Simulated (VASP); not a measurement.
# Ni: energy at fixed spin moment

Ni, Fm-3m (no. 225), 1 atom in the cell. PBE, fixed spin moment; PAW potentials Ni (PBE set).

The cell is changed on purpose: volume scaled by 0.97.

Volume against the source cell: 0.97.

## Input

INCAR.step1:
```
PREC = Accurate ; ENCUT = 450
EDIFF = 1E-7 ; NELM = 200
ALGO = Normal ; ISMEAR = 1
SIGMA = 0.1 ; LREAL = False
LASPH = True ; LMAXMIX = 4
LORBIT = 11 ; LWAVE = False
LCHARG = False ; GGA = PE
ISPIN = 2 ; ISIF = 2
NUPDOWN = 0.0 ; MAGMOM = 0
```

INCAR.step2, as INCAR.step1 but for:
```
- NUPDOWN = 0.0
- MAGMOM = 0
+ NUPDOWN = 0.16
+ MAGMOM = 0.1625
```

INCAR.step3 to INCAR.step9 change the same tags: MAGMOM = 0.325, 0.4875, 0.65, 0.8125, 0.975, 1.1375, 1.3; NUPDOWN = 0.32, 0.49, 0.65, 0.81, 0.98, 1.14, 1.3.

INCAR.step10, as INCAR.step9 but for:
```
- NUPDOWN = 1.3
```

KPOINTS:
```
k-points
0
Gamma
  20 20 20
```

POSCAR:
```
Ni
1.0
    0.0000000000      1.7200204912      1.7200204912
    1.7200204912      0.0000000000      1.7200204912
    1.7200204912      1.7200204912      0.0000000000
Ni
1
Direct
    0.0000000000      0.0000000000      0.0000000000
```

Commands (each step's output is kept before the next begins):
```
cat potpaw_PBE.64/Ni/POTCAR > POTCAR
cp INCAR.step1 INCAR
mpirun -np 4 vasp_std > vasp.out
rm WAVECAR CHG
cp INCAR.step2 INCAR
mpirun -np 4 vasp_std > vasp.out
rm WAVECAR CHG
cp INCAR.step3 INCAR
mpirun -np 4 vasp_std > vasp.out
rm WAVECAR CHG
cp INCAR.step4 INCAR
mpirun -np 4 vasp_std > vasp.out
rm WAVECAR CHG
cp INCAR.step5 INCAR
mpirun -np 4 vasp_std > vasp.out
rm WAVECAR CHG
cp INCAR.step6 INCAR
mpirun -np 4 vasp_std > vasp.out
rm WAVECAR CHG
cp INCAR.step7 INCAR
mpirun -np 4 vasp_std > vasp.out
rm WAVECAR CHG
cp INCAR.step8 INCAR
mpirun -np 4 vasp_std > vasp.out
rm WAVECAR CHG
cp INCAR.step9 INCAR
mpirun -np 4 vasp_std > vasp.out
rm WAVECAR CHG
cp INCAR.step10 INCAR
mpirun -np 4 vasp_std > vasp.out
```

## Result

- Moment at the minimum, by a parabola through the lowest point and its neighbours (muB per cell): 0.61
- Energy there by the same parabola, against the smallest moment (meV/atom): -52.0
- Moment left free (muB per cell): 0.62

Energy at fixed total moment:

| Moment (muB per cell) | Energy (meV/atom) | Pressure (GPa) |
|---|---|---|
| 0.00 | 0.0 | 13.9 |
| 0.16 | -5.0 | 14.0 |
| 0.32 | -19.8 | 14.2 |
| 0.49 | -42.3 | 14.8 |
| 0.65 | -50.8 | 15.5 |
| 0.81 | -24.3 | 16.9 |
| 0.98 | 48.7 | 19.1 |
| 1.14 | 166.8 | 21.7 |
| 1.30 | 334.2 | 24.9 |

VASP 6.6.1 took 106 s on 4 cores (Intel Xeon 6975P-C (Granite Rapids)), a shared host.
